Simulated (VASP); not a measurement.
# A VASP study of BiPO4 (r2SCAN): structure first, properties next, part 3 of 5

What structure does BiPO4 take at this level, and what are its properties? The start is a computed cell from the Materials Project.

VASP 6.6.1; r2SCAN; plane waves and PAW (Bi_d, P, O).

So far, gap on the k-mesh (eV): step 2 (relaxing cell and atoms (r2SCAN)) 4.58.

### Step 4. Bands along the symmetry lines (r2SCAN)

Levels along the symmetry lines show where the bands peak and cross; KPOINTS_OPT computes them in the converged potential.

Contents of INCAR:

```
SYSTEM = BiPO4
PREC = Accurate
ENCUT = 520
EDIFF = 1E-06
NELM = 100
ISMEAR = 0
SIGMA = 0.05
LREAL = .FALSE.
ALGO = Normal
METAGGA = R2SCAN
LASPH = .TRUE.
NBANDS = 72
LORBIT = 11
LWAVE = .FALSE.
LCHARG = .FALSE.
KPAR = 8
```

Contents of POSCAR:

```
BiPO4
1.0
    4.7344267995      0.0000000000      0.0079846223
    0.0000000000      7.1869215062      0.0000000000
   -0.4378036608      0.0000000000      4.7140852845
Bi P O
2 2 8
Direct
    0.8667411071      0.2500000000      0.8647137891
    0.1332588929      0.7500000000      0.1352862109
    0.3446782425      0.2500000000      0.3410283785
    0.6553217575      0.7500000000      0.6589716215
    0.1916799122      0.4175712497      0.1885863219
    0.6875040326      0.7500000000      0.3402228069
    0.8083200878      0.9175712497      0.8114136781
    0.8083200878      0.5824287503      0.8114136781
    0.1916799122      0.0824287503      0.1885863219
    0.3124959674      0.2500000000      0.6597771931
    0.6632187432      0.2500000000      0.3068349532
    0.3367812568      0.7500000000      0.6931650468
```

Contents of KPOINTS:

```
Automatic mesh
0
Gamma
5 3 5
0 0 0
```

Contents of KPOINTS_OPT:

```
Line mode
12
Line-mode
Reciprocal
  0.00000000   0.00000000   0.00000000 GAMMA
  0.45837615   0.00000000   0.45837615 X

  0.45837615   0.00000000   0.45837615 X
  0.50000000   0.00000000   0.00000000 S

  0.50000000   0.00000000   0.00000000 S
  0.50000000   0.50000000   0.00000000 R

  0.50000000   0.50000000   0.00000000 R
  0.45837615   0.50000000   0.45837615 A

  0.45837615   0.50000000   0.45837615 A
  0.00000000   0.50000000   0.00000000 Z

  0.00000000   0.50000000   0.00000000 Z
  0.00000000   0.00000000   0.00000000 GAMMA

  0.00000000   0.00000000   0.00000000 GAMMA
  0.50000000   0.00000000  -0.50000000 Y

  0.50000000   0.00000000  -0.50000000 Y
  0.54162385   0.00000000  -0.45837615 X1

  0.54162385   0.00000000  -0.45837615 X1
  0.54162385   0.50000000  -0.45837615 A1

  0.54162385   0.50000000  -0.45837615 A1
  0.50000000   0.50000000  -0.50000000 T

  0.50000000   0.50000000  -0.50000000 T
  0.50000000   0.00000000  -0.50000000 Y

  0.00000000   0.50000000   0.00000000 Z
  0.50000000   0.50000000  -0.50000000 T
```

PAW data sets: Bi_d, P and O (PBE family, release 64).

Command:

```console
> mpirun -np 8 vasp_std
```

What it wrote:

```text
[banner, memory and clock lines left out]
running    8 mpi-ranks, on    1 nodes
 distrk:  each k-point on    1 cores,    8 groups
 distr:  one band on    1 cores,    1 groups

 POSCAR found type information on POSCAR BiP O
 POSCAR found :  3 types and      12 ions
 [... a notice as in an earlier step ...]

 [... a notice as in an earlier step ...]

 LDA part: xc-table for (None), standard interpolation
 POSCAR, INCAR and KPOINTS ok, starting setup
 FFT: planning ... GRIDC
 FFT: planning ... GRID_SOFT
 FFT: planning ... GRID
 WAVECAR not read
 entering main loop
       N       E                     dE             d eps       ncg     rms          rms(c)
DAV:   1     0.890229042861E+03    0.89023E+03   -0.42639E+04  3744   0.139E+03
DAV:   2    -0.820001328330E+02   -0.97223E+03   -0.88453E+03  3952   0.407E+02
DAV:   3    -0.239365594246E+03   -0.15737E+03   -0.15251E+03  4336   0.168E+02
DAV:   4    -0.246579439805E+03   -0.72138E+01   -0.71599E+01  4520   0.380E+01
DAV:   5    -0.246838852768E+03   -0.25941E+00   -0.25932E+00  5192   0.716E+00    0.344E+01
DAV:   6    -0.207271785103E+03    0.39567E+02   -0.17656E+01  5168   0.337E+01    0.179E+01
DAV:   7    -0.207937753387E+03   -0.66597E+00   -0.69587E+00  5304   0.123E+01    0.524E+00
DAV:   8    -0.208037677736E+03   -0.99924E-01   -0.89299E-01  4840   0.569E+00    0.255E+00
DAV:   9    -0.208063052906E+03   -0.25375E-01   -0.19198E-01  4864   0.249E+00    0.747E-01
DAV:  10    -0.208064244741E+03   -0.11918E-02   -0.22323E-02  4304   0.661E-01    0.466E-01
DAV:  11    -0.208064189753E+03    0.54988E-04   -0.51760E-03  5520   0.461E-01    0.131E-01
DAV:  12    -0.208064219418E+03   -0.29665E-04   -0.85374E-04  4640   0.169E-01    0.107E-01
DAV:  13    -0.208064263621E+03   -0.44203E-04   -0.13204E-04  4648   0.749E-02    0.156E-02
DAV:  14    -0.208064265989E+03   -0.23679E-05   -0.15650E-05  4624   0.237E-02    0.821E-03
DAV:  15    -0.208064266139E+03   -0.15029E-06   -0.15198E-06  3760   0.521E-03
   1 F= -.20806427E+03 E0= -.20806427E+03  d E =-.501398E-22
 Start KPOINTS_OPT (optional k-point list driver)
k-point batch [1-26\144]
       N       E                     dE             ncg
DAV:   1     0.118896838608E+05   -0.35849E+05     3760
DAV:   2    -0.128595884652E+05   -0.24749E+05     3944
DAV:   3    -0.168802144068E+05   -0.40206E+04     4296
DAV:   4    -0.170627256997E+05   -0.18251E+03     4512
DAV:   5    -0.170687161509E+05   -0.59905E+01     5264
DAV:   6    -0.170688500474E+05   -0.13390E+00     4968
DAV:   7    -0.170688525902E+05   -0.25428E-02     5344
DAV:   8    -0.170688526428E+05   -0.52611E-04     5000
DAV:   9    -0.170688526435E+05   -0.64548E-06     3280
[...]
k-point batch [131-144\144]
       N       E                     dE             ncg
DAV:   1     0.380737647692E+05   -0.19517E+05     2016
DAV:   2     0.247023651286E+05   -0.13371E+05     2104
DAV:   3     0.225154405783E+05   -0.21869E+04     2344
DAV:   4     0.224141252481E+05   -0.10132E+03     2424
DAV:   5     0.224108282065E+05   -0.32970E+01     2768
DAV:   6     0.224107477469E+05   -0.80460E-01     2632
DAV:   7     0.224107457077E+05   -0.20392E-02     2856
DAV:   8     0.224107456788E+05   -0.28881E-04     2640
DAV:   9     0.224107456784E+05   -0.41394E-06     1736
```

Elapsed: 4 min, on 8 MPI ranks of Intel Xeon 6975P-C (Granite Rapids), shared host; peak memory 4.7 GiB.

Parts of OUTCAR (step 4):

```text
 Found     26 irreducible k-points:

   k-points           NKPTS =     26   k-points in BZ     NKDIM =     26   number of bands    NBANDS=     72

   NELECT =      88.0000    total number of electrons

 E-fermi :   3.7526

 k-point     1 :       0.0000    0.0000    0.0000
  band No.  band energies     occupation
    ...
     40       1.9924      2.00000
     41       2.0860      2.00000
     42       2.3011      2.00000
     43       2.3754      2.00000
     44       2.5293      2.00000
     45       8.8812      0.00000
     46       9.7433      0.00000
     47       9.9363      0.00000
     48      10.0055      0.00000
     49      10.3539      0.00000
    ...

 k-point     2 :       0.2000    0.0000    0.0000
  band No.  band energies     occupation
    ...
     40       1.8663      2.00000
     41       2.2844      2.00000
     42       2.3884      2.00000
     43       2.4001      2.00000
     44       2.6485      2.00000
     45       8.7021      0.00000
     46       9.3475      0.00000
     47       9.8608      0.00000
     48       9.8764      0.00000
     49      10.0507      0.00000
    ...

  Total        0.0553571     -0.0526287      0.0444411      0.0000000      0.0000000      0.0084722
  in kB        0.5528510     -0.5256028      0.4438328      0.0000000      0.0000000      0.0846117
  external PRESSURE =       0.1570270 kB  Pullay stress =       0.0000000 kB

 POSITION                                       TOTAL-FORCE (eV/Angst)
 -----------------------------------------------------------------------------------
      3.72495      1.79673      4.08326        -0.006822     -0.000000     -0.006835
      0.57168      5.39019      0.63881         0.006822      0.000000      0.006835
      1.48255      1.79673      1.61039        -0.000608      0.000000      0.001733
      2.81407      5.39019      3.11168         0.000608      0.000000     -0.001733
      0.82493      3.00105      0.89054        -0.004480     -0.001930     -0.001099
      3.10599      5.39019      1.60933        -0.002125      0.000000     -0.001844
      3.47169      6.59451      3.83153         0.004480     -0.001930      0.001099
      3.47169      4.18587      3.83153         0.004480      0.001930      0.001099
      0.82493      0.59241      0.89054        -0.004480      0.001930     -0.001099
      1.19064      1.79673      3.11274         0.002125      0.000000      0.001844
      3.00563      1.79673      1.45174         0.000268      0.000000     -0.005970
      1.29100      5.39019      3.27033        -0.000268      0.000000      0.005970
 -----------------------------------------------------------------------------------
    total drift:                               -0.000000     -0.000000     -0.000000

  FREE ENERGIE OF THE ION-ELECTRON SYSTEM (eV)
  ---------------------------------------------------
  free  energy   TOTEN  =      -208.0642661392 eV

  energy  without entropy=     -208.0642661392  energy(sigma->0) =     -208.06426614

 total charge
# of ion       s       p       d       tot
------------------------------------------
    1        1.677   0.638  10.008  12.324
    2        1.677   0.638  10.008  12.324
    3        0.905   1.517   0.000   2.422
    4        0.905   1.517   0.000   2.422
    5        1.573   3.610   0.000   5.184
    6        1.577   3.594   0.000   5.171
    7        1.573   3.610   0.000   5.184
    8        1.573   3.610   0.000   5.184
    9        1.573   3.610   0.000   5.184
   10        1.577   3.594   0.000   5.171
   11        1.577   3.595   0.000   5.171
   12        1.577   3.595   0.000   5.171
--------------------------------------------------
tot         17.764  33.129  20.016  70.910

[... 8 parts as in an earlier step ...]

[... 5 further parts left out ...]
```

Spin-orbit coupling is off here; with elements this heavy it splits and shifts levels by tenths of an eV or more.

This step gave:

* bands: 72
* Fermi energy: 3.753 eV
* pressure: 0.01570 GPa
* least gap on mesh and path: 4.344 eV
* least direct gap on mesh and path: 4.634 eV
* valence top at k: 0.5, 0.4545, 0
* conduction bottom at k: 0.5, 0, 0
* least direct gap at k: 0.5, 0.3182, 0

Electronic bands along the path, in eV, zero at the valence-band top; v1 is the highest filled band, c1 the lowest empty one:

```csv
point,v4,v3,v2,v1,c1,c2,c3,c4
Γ,-1.39,-1.17,-1.10,-0.94,5.41,6.27,6.46,6.53
0.45 of the way,-1.25,-1.23,-0.83,-0.71,5.05,5.97,6.06,6.35
X,-0.86,-0.76,-0.41,-0.34,5.47,5.72,5.77,5.84
0.55 of the way,-0.61,-0.54,-0.51,-0.41,4.80,5.13,5.92,6.16
S,-0.61,-0.57,-0.33,-0.32,4.34,5.02,6.09,6.16
0.45 of the way,-0.64,-0.61,-0.22,-0.19,4.45,4.99,5.80,6.33
R,-0.66,-0.66,0.00,0.00,4.77,4.77,5.63,5.63
0.45 of the way,-0.59,-0.59,-0.17,-0.17,5.06,5.06,5.56,5.56
A,-0.49,-0.49,-0.39,-0.39,5.33,5.33,5.77,5.77
0.45 of the way,-0.66,-0.66,-0.55,-0.55,5.26,5.26,6.11,6.11
Z,-1.12,-1.12,-0.94,-0.94,5.73,5.73,5.93,5.93
0.55 of the way,-1.36,-1.12,-1.00,-0.95,5.53,6.16,6.16,6.55
Γ,-1.39,-1.17,-1.10,-0.94,5.41,6.27,6.46,6.53
0.45 of the way,-1.00,-0.89,-0.73,-0.57,5.00,5.56,6.01,6.34
Y,-0.85,-0.74,-0.40,-0.33,5.46,5.76,5.78,5.84
0.55 of the way,-0.86,-0.75,-0.40,-0.33,5.46,5.75,5.77,5.84
X1,-0.86,-0.76,-0.41,-0.34,5.47,5.72,5.77,5.84
0.45 of the way,-1.06,-0.48,-0.41,-0.35,5.48,5.56,5.85,5.92
A1,-0.49,-0.49,-0.39,-0.39,5.33,5.33,5.77,5.77
0.45 of the way,-0.49,-0.49,-0.38,-0.38,5.34,5.34,5.76,5.76
T,-0.49,-0.49,-0.38,-0.38,5.34,5.34,5.76,5.76
0.45 of the way,-1.08,-0.42,-0.39,-0.35,5.43,5.58,5.84,5.93
Y,-0.85,-0.74,-0.40,-0.33,5.46,5.76,5.78,5.84
jump to Z,-1.12,-1.12,-0.94,-0.94,5.73,5.73,5.93,5.93
0.55 of the way,-0.74,-0.74,-0.18,-0.18,5.17,5.17,5.69,5.69
T,-0.49,-0.49,-0.38,-0.38,5.34,5.34,5.76,5.76
```

Of the projections kept (Bi, P, O), the largest for each band there; the rest of the weight can lie on other orbitals:

```csv
point,v4,v3,v2,v1,c1,c2,c3,c4
Γ,O 0.99,O 0.97,O 0.98,O 1.00,Bi 0.78,Bi 0.73,Bi 0.63,Bi 0.57
X,O 0.98,O 0.69,O 1.00,O 1.00,Bi 0.67,Bi 0.70,Bi 0.62,Bi 0.63
S,O 1.00,O 0.99,O 0.85,O 0.84,Bi 0.73,Bi 0.73,Bi 0.62,Bi 0.72
R,O 0.99,O 0.99,O 0.82,O 0.82,Bi 0.69,Bi 0.69,Bi 0.73,Bi 0.73
A,O 0.75,O 0.75,O 1.00,O 1.00,Bi 0.70,Bi 0.70,Bi 0.65,Bi 0.65
Z,O 0.99,O 0.99,O 0.85,O 0.85,Bi 0.69,Bi 0.69,Bi 0.68,Bi 0.68
```

The path lowers the gap by 0.23 eV against the mesh alone, so a band edge lies off the mesh.

### Step 5. Density of states (r2SCAN)

A density of states needs more k-points than a total energy; ISMEAR = -5 takes tetrahedra, and LORBIT projects the states on the PAW spheres. The mesh is finer than in the run before.

Changes to INCAR since step 4:

```diff
@@ -5,3 +5,3 @@
 NELM = 100
-ISMEAR = 0
+ISMEAR = -5
 SIGMA = 0.05
@@ -16 +16,2 @@
 KPAR = 8
+NEDOS = 2001
```

POSCAR is that of step 4.

Contents of KPOINTS:

```
Automatic mesh
0
Gamma
7 5 7
0 0 0
```

Command:

```console
> mpirun -np 8 vasp_std
```

What it wrote:

```text
[... set-up lines as in an earlier step ...]
 entering main loop
       N       E                     dE             d eps       ncg     rms          rms(c)
DAV:   1     0.890048981131E+03    0.89005E+03   -0.42771E+04 10832   0.139E+03
DAV:   2    -0.830404704195E+02   -0.97309E+03   -0.88680E+03 11536   0.407E+02
DAV:   3    -0.239429604421E+03   -0.15639E+03   -0.15154E+03 12288   0.167E+02
DAV:   4    -0.246578723255E+03   -0.71491E+01   -0.70948E+01 13088   0.377E+01
DAV:   5    -0.246838849700E+03   -0.26013E+00   -0.26005E+00 14920   0.720E+00    0.344E+01
DAV:   6    -0.207269921185E+03    0.39569E+02   -0.17633E+01 14920   0.337E+01    0.179E+01
DAV:   7    -0.207937246332E+03   -0.66733E+00   -0.69787E+00 15296   0.124E+01    0.525E+00
DAV:   8    -0.208037307579E+03   -0.10006E+00   -0.89537E-01 13952   0.572E+00    0.255E+00
DAV:   9    -0.208062171254E+03   -0.24864E-01   -0.19312E-01 14032   0.250E+00    0.751E-01
DAV:  10    -0.208063368630E+03   -0.11974E-02   -0.22555E-02 12368   0.664E-01    0.471E-01
DAV:  11    -0.208063276183E+03    0.92446E-04   -0.51933E-03 16032   0.460E-01    0.133E-01
DAV:  12    -0.208063315498E+03   -0.39315E-04   -0.83694E-04 13352   0.166E-01    0.106E-01
DAV:  13    -0.208063359722E+03   -0.44224E-04   -0.13243E-04 13344   0.758E-02    0.164E-02
DAV:  14    -0.208063361950E+03   -0.22276E-05   -0.16029E-05 13424   0.244E-02    0.812E-03
DAV:  15    -0.208063362022E+03   -0.72209E-07   -0.16044E-06 10920   0.523E-03
   1 F= -.20806336E+03 E0= -.20806336E+03  d E =0.000000E+00
```

The job ended after 3 min (8 MPI ranks; peak memory 5.8 GiB; 21 min of CPU time).

From OUTCAR (step 5):

```text
   k-points           NKPTS =     75   k-points in BZ     NKDIM =     75   number of bands    NBANDS=     72

   NELECT =      88.0000    total number of electrons

 E-fermi :   3.4567

 k-point     1 :       0.0000    0.0000    0.0000
  band No.  band energies     occupation
    ...
     40       1.9926      2.00000
     41       2.0862      2.00000
     42       2.3014      2.00000
     43       2.3757      2.00000
     44       2.5294      2.00000
     45       8.8812      0.00000
     46       9.7433      0.00000
     47       9.9362      0.00000
     48      10.0056      0.00000
     49      10.3539      0.00000
    ...

  Total        0.0539899     -0.0416138      0.0423695      0.0000000      0.0000000      0.0051909
  in kB        0.5391969     -0.4155965      0.4231442      0.0000000      0.0000000      0.0518411
  external PRESSURE =       0.1822482 kB  Pullay stress =       0.0000000 kB

 POSITION                                       TOTAL-FORCE (eV/Angst)
 -----------------------------------------------------------------------------------
      3.72495      1.79673      4.08326        -0.005825      0.000000     -0.005778
      0.57168      5.39019      0.63881         0.005825      0.000000      0.005778
      1.48255      1.79673      1.61039        -0.001434      0.000000      0.000856
      2.81407      5.39019      3.11168         0.001434     -0.000000     -0.000856
      0.82493      3.00105      0.89054        -0.004109     -0.002088     -0.000720
      3.10599      5.39019      1.60933        -0.002125      0.000000     -0.001607
      3.47169      6.59451      3.83153         0.004109     -0.002088      0.000720
      3.47169      4.18587      3.83153         0.004109      0.002088      0.000720
      0.82493      0.59241      0.89054        -0.004109      0.002088     -0.000720
      1.19064      1.79673      3.11274         0.002125      0.000000      0.001607
      3.00563      1.79673      1.45174         0.000054      0.000000     -0.006026
      1.29100      5.39019      3.27033        -0.000054      0.000000      0.006026
 -----------------------------------------------------------------------------------
    total drift:                               -0.000000     -0.000000     -0.000000

  FREE ENERGIE OF THE ION-ELECTRON SYSTEM (eV)
  ---------------------------------------------------
  free  energy   TOTEN  =      -208.0633620221 eV

  energy  without entropy=     -208.0633620221  energy(sigma->0) =     -208.06336202

[... 7 parts as in an earlier step ...]

[... 9 further parts left out ...]
```

This step gave:

* irreducible k-points: 75
* free energy (TOTEN): -208.0634 eV
* Fermi energy: 3.457 eV
* pressure: 0.01822 GPa
* valence top at k: -0.4286, 0.4, 0.1429
* conduction bottom at k: 0.4286, 0, 0
* least direct gap at k: 0.4286, 0.2, 0
* gap on the k-mesh: 4.467 eV
* least direct gap on the k-mesh: 4.790 eV

The density of states has structure finer than the step of the table below, so its rows give means over 1 eV, whole bins alone (the curve runs from -12.0 to 9.88 eV). Peaks (eV: height): total -4.8: 11.7, -2.2: 18.9, -1.9: 11.8, -0.6: 13.7; O p -2.2: 12.3, -1.9: 7.39, -1.2: 7.77, -0.6: 9.56; Bi p -3.7: 0.467, 5.2: 2.46, 6.5: 3.51; P p -9.7: 0.207, -6.3: 0.814, -5.3: 1.09, -4.8: 1.66; O s -7.6: 0.816, -5.3: 0.422, -4.8: 0.548, 5.2: 0.436.

States under -12.0 eV and over 9.9 eV are left out. The density of states by energy, zero at the valence-band top; means over each step; values in states/eV/cell:

```csv
energy (eV),total,O p,Bi p,P p,O s,Bi s,P s
-11,0.0556,0.0119,9.7e-5,1.9e-4,0.00131,0.0226,0.00696
-10,3.90,0.666,0.00659,0.0751,0.0911,2.02,0.158
-9,0.0343,0.00452,4.9e-5,7.3e-4,7.1e-4,0.0165,3.8e-4
-8,2.03,0.755,0.0627,0.0222,0.310,0.0610,0.377
-7,1.76,0.631,0.0533,0.0488,0.236,0.158,0.243
-6,4.17,1.97,0.192,0.540,0.185,0.0756,0.0533
-5,7.55,3.75,0.173,1.02,0.365,0.156,0.0382
-4,4.13,2.16,0.245,0.157,0.0806,0.0602,0.0111
-3,6.13,3.60,0.233,0.0766,0.0575,0.0263,0.00932
-2,10.3,6.58,0.124,0.0579,0.0482,0.257,0.00624
-1,9.35,6.44,0.107,0.0224,0.0420,0.234,0.00565
0,2.53,1.71,0.0225,0.00753,0.0149,0.211,0.00135
1,0,0,0,0,0,0,0
2,0,0,0,0,0,0,0
3,0,0,0,0,0,0,0
4,0.00969,5.7e-4,0.00391,2.2e-4,8.8e-4,8.5e-5,3.2e-5
5,3.08,0.312,1.31,0.0478,0.229,0.0200,0.0240
6,5.81,0.878,2.61,0.126,0.270,0.0148,0.0337
7,3.09,0.613,1.46,0.0278,0.0593,0.0125,0.0106
8,0.0158,0.00176,9.4e-4,1.7e-5,0.00137,6.3e-4,3.7e-4
9,0.466,0.0759,0.0351,0.00760,0.0288,0.00974,0.00978
```

The gap on this mesh is 4.47 eV, over the 4.34 eV of the band run, since this mesh misses a band edge. In the top eV of the valence band the largest shares in the PAW spheres are O p 69 % and Bi s 5 %; in the lowest eV of the conduction band, Bi p 43 %, O p 10 % and O s 7 %. The rest lies in smaller channels or between the spheres.

(Part 3 of 5 ends here.)

[Lines on the potential files, build, host, timing and source positions are cut from VASP's logs without a mark.]

[Logs are printed without paths, hosts, clocks, repeated set-up lines and the standing remarks that a program may print on its own settings, such as how far it seeks lower states.]

[Hosts, paths, dates, database ids (printed as entryN), source tags and the programs' standing remarks are cut or masked in the printed files.]

[A measured line is paired with the nearest computed mode of its activity, which favours agreement.]

[In band tables of VASP the shares of atoms and orbitals are scaled to a sum of 1 inside the atoms' spheres.]
